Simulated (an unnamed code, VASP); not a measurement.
# Li3Sb: VASP beside the unnamed code

Aim: how closely do two programs agree when they are given the same cell, functional and k mesh? The structure shown is the end of the unnamed-code relaxation below.

Method: plane waves, with VASP 6.6.1 beside it; HSE06, in the unnamed code.

## 1. The starting structure

The structure is cubic, space group Fm-3m (No. 225). Conventional cell: a = 6.517 Å, b = 6.517 Å, c = 6.517 Å, α = 90.00°, β = 90.00°, γ = 90.00°. Li has 8 Li at 2.82 Å nearest. Nearest to Li lie 4 Li at 2.82 Å and 4 Sb at 2.82 Å. Sb has 8 Li at 2.82 Å nearest. Farther neighbours are not listed.

Coordinates:

```cif
data_structure
_symmetry_space_group_name_H-M 'P 1'
_symmetry_Int_Tables_number 1
_cell_length_a 4.6083
_cell_length_b 4.6083
_cell_length_c 4.6083
_cell_angle_alpha 60.000
_cell_angle_beta 60.000
_cell_angle_gamma 60.000
_cell_volume 69.20
loop_
_atom_site_label
_atom_site_type_symbol
_atom_site_fract_x
_atom_site_fract_y
_atom_site_fract_z
_atom_site_occupancy
Li1 Li 0.50000 0.50000 0.50000 1
Li2 Li 0.75000 0.75000 0.75000 1
Li3 Li 0.25000 0.25000 0.25000 1
Sb4 Sb 0.00000 0.00000 0.00000 1
```

## 2. The unnamed code: relaxation, HSE06

The unnamed code runs on its default PAW (the set named soft_2) files.

This run makes the geometry at which the two programs are then compared.

input.yaml

```yaml
crystal:
  lattice:
    - [0.0, 3.2724613356, 3.2724613356]
    - [3.2724613356, 0.0, 3.2724613356]
    - [3.2724613356, 3.2724613356, 0.0]
  atoms:
    - { symbol: Li, position: [0.5, 0.5, 0.5] }
    - { symbol: Li, position: [0.75, 0.75, 0.75] }
    - { symbol: Li, position: [0.25, 0.25, 0.25] }
    - { symbol: Sb, position: [0.0, 0.0, 0.0] }
kpoints:
  mp_grid: { grid: [4, 4, 4] }
hamiltonian:
  xc: hse06
scf:
  occupations: { method: gaussian, width: 0.02 }
output:
  forces: true
  stress: true
  eigenvalues: true
relax:
  adjacent_minimum: "off"
  f_tol: 0.005
  max_steps: 15
  cell: { stress_tol: 0.03 }
```

Started as:

```sh
> dft run input.yaml --threads 4 --pin off --max-ram 8192MiB --backend cpu --events-out ev --progress --plain --runs-dir out
```

Numbers of over 12 decimals in the logs are rounded to 6 here.

The log of the run:

```text
Engine: dft, x86_64-unknown-linux-gnu
Pseudopotentials: kind: paw
Pseudopotential: Li, paw, valence charge 3, recommended cutoff 420 eV (normal), Li.paw
Pseudopotential: Sb, paw, valence charge 15, recommended cutoff 420 eV (normal), Sb.paw
Functional definition: HSE06
  parameter a = 0.25
  parameter omega = 0.11/bohr
  exchange = pbe_x - a*pbe_x_sr(omega) + a*exact_x_sr(omega)
  correlation = pbe_c
Crystal: 4 atoms, lattice volume = 70.090 Å³
Basis set: ecut = 420 eV, 1363 PW (Γ), exchange–correlation on 64×64×64 points (8 copies of the dense FFT grid, shifted against one another)
Bands: 16, of which v1, the nominal top of the filled ones, is band 12 counted from 1 (11 counted from 0)
Symmetry: 48 space group operations
Space group: Fm-3m (ITA 225), of the structure as read, at distance tolerance 4.1e-5 Å
k-points: 8 of 64
Non-local potential: Li, projectors of the file, l = 0: 3, l = 1: 2, l = 2: 1
Non-local potential: Sb, projectors of the file, l = 0: 2, l = 1: 2, l = 2: 2, l = 3: 2
PAW form: soft (Blöchl's): semilocal exchange-correlation on the pseudo side does not see the compensation charge
PAW frozen core: Sb, regenerated for the run's functional, and the local potential with it (the file was generated under x = pbe(κ = 0.804, μ = 0.219515), c = pbe(β = 0.066725))
PAW one-centre angular grid: Li, 110 points (default); XC on 96 Gauss nodes
PAW one-centre angular grid: Sb, 590 points (default); XC on 64 Gauss nodes
Initial density: superposition of atomic densities (neutral atoms: chi_scale 0, normalization atom), corrected by the library's trained network
Initial wavefunctions: pseudopotential atomic-orbital guess
Functional: x = pbe(κ = 0.804, μ = 0.219515), c = pbe(β = 0.066725), warm-up for x = pbe(κ = 0.804, μ = 0.219515) + 0.25 (exact − pbe) at short range (hse, ω = 0.207870 Å⁻¹), c = pbe(β = 0.066725); HSE06 as pw.x's `hse` composes it (authors' and Libxc's form: `xc: wpbeh`)
SCF iter   1: F=—  HF=-7101.062262 eV  |F-HF|=—  |Δ(HF+E_count)|=         —  Δρ=2.05e-3  dr2=7.30e-3  ethr=1.77e-3  ⟨swp⟩=10.6  Hψ=593  notcnv=0
preconditioner: auto → none  [insulator: Δε(μ)=0.660 eV  Ē_g=7.386 eV  σ=0.020 eV  W_gap=1.00  n_scr=14 (ndim 8)  ℏωp=12.5 eV  f_vac=0.000  D(μ)=0.00/eV (n_scr^D=0)]
iter 2 solved again at ethr=8.09e-7 eV; its pass at ethr=3.04e-5 eV (dr2=1.94e-4 eV) is discarded
SCF iter   2: F=—  HF=-7101.060494 eV  |F-HF|=—  |Δ(HF+E_count)|=   1.77e-3  Δρ=5.59e-4  dr2=1.87e-4  ethr=8.09e-7  ⟨swp⟩=3.8  Hψ=635  notcnv=0  defer=1
SCF iter   3: F=-7101.060490 eV  HF=-7101.060477 eV  |F-HF|=1.32e-5  |Δ(HF+E_count)|=   1.76e-5  Δρ=2.73e-4  dr2=3.90e-5  ethr=7.78e-7  ⟨swp⟩=3.1  Hψ=284  notcnv=0  defer=1
SCF 1 stopped early in 3 iterations: F = -7101.060490 eV  dr2 = 3.90e-5
  greatest PAW one-centre occupation: 1.000 electrons in one spin orbital (limit 2), on the Li atom at site 2 (counted from 0), in its partial waves of l = 0
Initial density: handed on by an earlier stage of this run
Initial wavefunctions: those handed on with the density
Functional: x = pbe(κ = 0.804, μ = 0.219515) + 0.25 (exact − pbe) at short range (hse, ω = 0.207870 Å⁻¹), c = pbe(β = 0.066725); HSE06 as pw.x's `hse` composes it (authors' and Libxc's form: `xc: wpbeh`)
Exchange kernel: α = 0.2500, screened, ω = 0.2079 Å⁻¹, Wigner–Seitz truncation, v(0) = 1040.7467 eV·Å³, q-mesh 4×4×4, nearest image of the exchange supercell L = 18.51 Å, pair-density grid 18×18×18, without the augmentation charges, whose exchange is taken in its separable form by FFT convolution over the k-point mesh (sized by the pseudopotential files, 27×27×27 at the most), smooth part of the exact exchange by density-matrix convolution
Frozen-core exchange: fock
SCF iter   1: F=—  HF=-7105.805067 eV  |F-HF|=—  |Δ(HF+E_count)|=         —  Δρ=2.85e-3  dr2=4.68e-3  ethr=1.62e-6  ⟨swp⟩=6.0  Hψ=584  notcnv=0
preconditioner: auto → none  [insulator: Δε(μ)=1.198 eV  Ē_g=8.437 eV  σ=0.020 eV  W_gap=1.00  n_scr=14 (ndim 8)  ℏωp=12.5 eV  f_vac=0.000  D(μ)=0.00/eV (n_scr^D=0)]
SCF iter   2: F=—  HF=-7105.803522 eV  |F-HF|=—  |Δ(HF+E_count)|=   1.54e-3  Δρ=1.11e-3  dr2=6.11e-4  ethr=1.62e-6  ⟨swp⟩=4.1  Hψ=396  notcnv=0
SCF iter   3: F=—  HF=-7105.806571 eV  |F-HF|=—  |Δ(HF+E_count)|=   3.05e-3  Δρ=3.93e-4  dr2=8.40e-5  ethr=1.33e-6  ⟨swp⟩=4.4  Hψ=333  notcnv=0
SCF iter   4: F=—  HF=-7105.806554 eV  |F-HF|=—  |Δ(HF+E_count)|=   1.68e-5  Δρ=4.12e-5  dr2=6.03e-6  ethr=3.16e-7  ⟨swp⟩=2.9  Hψ=242  notcnv=0
SCF iter   5: F=-7105.806597 eV  HF=-7105.806596 eV  |F-HF|=6.33e-7  |Δ(HF+E_count)|=   4.20e-5  Δρ=3.90e-5  dr2=1.47e-6  ethr=5.20e-9  ⟨swp⟩=4.5  Hψ=389  notcnv=0
SCF 2 stopped early in 5 iterations: F = -7105.806597 eV  dr2 = 1.47e-6
[...]
SCF iter   5: F=—  HF=-7105.807904 eV  |F-HF|=—  |Δ(HF+E_count)|=   3.69e-9  Δρ=1.09e-6  dr2=4.93e-10  ethr=2.48e-11  ⟨swp⟩=3.0  Hψ=247  notcnv=0
[...]
SCF 9 converged in 8 iterations: F = -7105.807904 eV  dr2 = 1.02e-11
  Residual-converged pass: ⟨swp⟩=4.6  Hψ=362  notcnv=0  max |occ|·‖R‖ = 1.0e-8 eV (tolerance 1.0e-8 eV)  dr2=9.75e-12  dr2_onsite=6.12e-13  max |Δocc| = 0.0e0
hybrid outer 2: dexx = +2.052e-7 eV, tail = 1.95e-8 eV, Δε = 3.14e-3 eV (about 1.51e-4 eV left of the loop's levels)
[...]
Frozen-core exchange: fock
iter 1 solved again at ethr=1.62e-11 eV; its pass at ethr=1.00e-1 eV (dr2=3.89e-9 eV) is discarded
SCF iter   1: F=—  HF=-7105.807808 eV  |F-HF|=—  |Δ(HF+E_count)|=         —  Δρ=8.16e-6  dr2=5.86e-9  ethr=1.62e-11  ⟨swp⟩=18.2  Hψ=1145  notcnv=3  reapply=1
preconditioner: auto → none  [insulator: Δε(μ)=1.473 eV  Ē_g=8.996 eV  σ=0.020 eV  W_gap=1.00  n_scr=14 (ndim 8)  ℏωp=12.6 eV  f_vac=0.000  D(μ)=0.00/eV (n_scr^D=0)]
SCF iter   2: F=—  HF=-7105.807808 eV  |F-HF|=—  |Δ(HF+E_count)|=   6.30e-9  Δρ=4.05e-6  dr2=1.83e-9  ethr=1.62e-11  ⟨swp⟩=3.0  Hψ=249  notcnv=0
iter 3 solved again at ethr=1.00e-12 eV; its pass at ethr=5.41e-12 eV (dr2=1.50e-11 eV) is discarded
SCF iter   3: F=—  HF=-7105.807809 eV  |F-HF|=—  |Δ(HF+E_count)|=   2.86e-9  Δρ=3.00e-7  dr2=1.31e-9  ethr=1.00e-12  ⟨swp⟩=2.0  Hψ=498  notcnv=0
eigensolver tolerance schedule: the retry pair's looser diagonalisation over-reported the residual by 0.52 of it (diagonalisation noise at 0.72 of the residual, at the tolerance the schedule requests for it); recorded, not acted on — ethr = c·dr2/N_el stays at c = 1.0e-1
SCF iter   4: F=—  HF=-7105.807809 eV  |F-HF|=—  |Δ(HF+E_count)|=   5.98e-8  Δρ=9.84e-7  dr2=4.07e-10  ethr=1.00e-12  ⟨swp⟩=6.8  Hψ=536  notcnv=0
SCF iter   5: F=-7105.807809 eV  HF=-7105.807809 eV  |F-HF|=8.55e-11  |Δ(HF+E_count)|=  7.05e-10  Δρ=2.45e-7  dr2=5.32e-11  ethr=1.00e-12  ⟨swp⟩=4.0  Hψ=372  notcnv=0
SCF 11 stopped early in 5 iterations: F = -7105.807809 eV  dr2 = 5.32e-11
hybrid outer 1: dexx = +6.268e-8 eV, tail = 2.82e-10 eV
Exchange kernel: α = 0.2500, screened, ω = 0.2079 Å⁻¹, Wigner–Seitz truncation, v(0) = 1040.5015 eV·Å³, q-mesh 4×4×4, nearest image of the exchange supercell L = 18.43 Å, pair-density grid 18×18×18, without the augmentation charges, whose exchange is taken in its separable form by FFT convolution over the k-point mesh (sized by the pseudopotential files, 27×27×27 at the most), smooth part of the exact exchange by density-matrix convolution
Frozen-core exchange: fock
SCF iter   1: F=—  HF=-7105.807809 eV  |F-HF|=—  |Δ(HF+E_count)|=         —  Δρ=1.92e-7  dr2=7.72e-12  ethr=5.87e-12  ⟨swp⟩=11.8  Hψ=512  notcnv=0
SCF iter   2: F=-7105.807809 eV  HF=-7105.807809 eV  |F-HF|=1.82e-12  |Δ(HF+E_count)|=  6.37e-12  Δρ=5.59e-8  dr2=6.74e-13  ethr=1.00e-12  ⟨swp⟩=2.0  Hψ=224  notcnv=0
SCF 12 converged in 2 iterations: F = -7105.807809 eV  dr2 = 6.74e-13
  Residual-converged pass: ⟨swp⟩=4.0  Hψ=408  notcnv=0  max |occ|·‖R‖ = 8.7e-9 eV (tolerance 1.0e-8 eV)  dr2=7.34e-13  dr2_onsite=1.52e-13  max |Δocc| = 0.0e0
hybrid outer 2: dexx = +4.007e-12 eV, tail = 1.77e-12 eV, Δε = 2.49e-5 eV (about 2.52e-6 eV left of the loop's levels)
relax step   4: F+E_penalty+E_count = -7105.80780856 eV  Δ(F+E_penalty+E_count) = +9.572e-5 eV  max|allowed force component| = 2.024e-17 eV/Å  Δτ_max = 0.0000 Å  P = -0.002 GPa  Ω = 69.199 Å³  stress off target by 1.83e-3 GPa  SCF on the basis re-selected at this cell (its energy is not comparable with the rows above)  (7 SCF iters)
basis re-selected at this cell: Δ(F+E_penalty+E_count) = +9.572e-5 eV, ΔP = +0.001 GPa vs the last step (what re-selecting the basis moved, of the pressure what is left beyond the Pulay correction that the steps carried, after the strain that the cell walked since its last selection, with what the two solves' SCF thresholds leave and, on support functions, any second-order correction that the steps lacked; it is no m [...]
hybrid SCF converged: 2 outer / 7 inner (+0 warm-up), last move |dexx| = 4.01e-12 eV, tail = 1.77e-12 eV
Stability not checked: this state was not tested for a lower state beside it, because the functional holds exact exchange (a hybrid, or Hartree-Fock), whose exchange loop this test does not read (fock_operator; see scf.lower_state_search)
Free energy (F): -7105.807809 eV
Frozen-core exchange: fock
Harris-Foulkes:  -7105.807809 eV  (|F-HF|=1.82e-12)
Internal energy: -7105.807809 eV  (E = F + TS)
E sigma→0 (E₀):  -7105.807809 eV
Fermi energy:    5.964921 eV
--- Per-component energies (eV) ---
  E_band       = -502.765945
  E_kinetic    = 274.684877
  E_local      = -2147.633970  (includes V_loc(G=0)·N_el)
  E_nonlocal   = 263.532964
  E_hartree    = 919.274048
  E_xc         = -138.755906
  E_vxc        = -112.859192  (∫ρ·V_xc dr)
  E_exx        = -74.689701  (= α·E_x^exact, valence–valence)
  E_paw        = -4604.438215  (= ΣΔE_a)
  E_vpaw       = -469.659373  (= ΣTr[D̂ρ^β])
  E_aug_tail   = 0.000048  (compensation charges beyond the density's cutoff)
  E_ewald      = -1597.807265
  E_core_change = 0.025310  (= ΣΔE_core)
  E_smearing   = -0.000000  (= −TS)
  E_closure    = 0.000000  (closes the sum)
  Σ components = -7105.807809   (vs F -7105.807809, Δ=0.00e0)
--- Forces (eV/Å), atoms counted from 1 ---
  atom   1  Li     0.00000000    -0.00000000     0.00000000
  atom   2  Li    -0.00000000     0.00000000    -0.00000000
  atom   3  Li    -0.00000000    -0.00000000     0.00000000
  atom   4  Sb     0.00000000     0.00000000     0.00000000
  max |Σ_I F_I| component: 1.85e-17 eV/Å
--- Stress (GPa, compression-positive) ---
       -0.001825      -0.000000      -0.000000
       -0.000000      -0.001825      -0.000000
       -0.000000      -0.000000      -0.001825
  P = ⅓ Tr σ = -0.0018 GPa (-0.018 kbar)
--- Band table (eV; the first three rows and the last of 8) ---
  k-point 0: bands = [... 8 lower, -4.9784, 5.3614, 5.3614, 5.3614, 8.5009, 8.9506, 8.9506, 8.9506]
  k-point 1: bands = [... 8 lower, -4.6200, 2.7179, 4.9287, 4.9287, 8.5374, 8.9740, 8.9740, 11.0376]
  k-point 2: bands = [... 8 lower, -4.1470, 1.0605, 4.6466, 4.6466, 8.1623, 8.1623, 8.4211, 12.1337]
  k-point 7: bands = [... 8 lower, -3.8080, 2.1755, 2.1755, 2.6164, 8.9640, 9.4100, 11.1738, 11.1738]
--- Relaxed structure (3 steps of the walk, 3 accepted, 1 SCFs on fresh bases) ---
  F+E_penalty+E_count = -7105.80780856 eV   max|allowed force component| = 2.024e-17 eV/Å   (the final SCF, on the basis selected at the relaxed cell)
  cell:  # Å, volume = 69.1994 Å³
    - [0, 3.258548, 3.258548]
    - [3.258548, 0, 3.258548]
    - [3.258548, 3.258548, 0]
  atoms:
    - { symbol: Li, position: [0.5, 0.5, 0.5] }
    - { symbol: Li, position: [0.75, 0.75, 0.75] }
    - { symbol: Li, position: [0.25, 0.25, 0.25] }
    - { symbol: Sb, position: [0, 0, 0] }
```

Elapsed: 27 s, on 4 threads of AMD EPYC 7R43 (Zen 3), shared host; peak memory 0.96 GiB.

In the SCF lines HF is the Harris–Foulkes energy and dr2 the Hartree energy of the density residual, in eV; the loop may stop once dr2 is under the threshold and the program's other checks hold. Hψ counts applications of the Hamiltonian.

(Continued in part 2 of 2.)

[Lines on the potential files, build, host, timing and source positions are cut from VASP's logs without a mark.]

[Logs are printed without paths, hosts, clocks, repeated set-up lines and the standing remarks that a program may print on its own settings, such as how far it seeks lower states.]

[Hosts, paths, dates, database ids (printed as entryN), source tags and the programs' standing remarks are cut or masked in the printed files.]

[VASP runs that did not converge can be left out without a line of their own.]
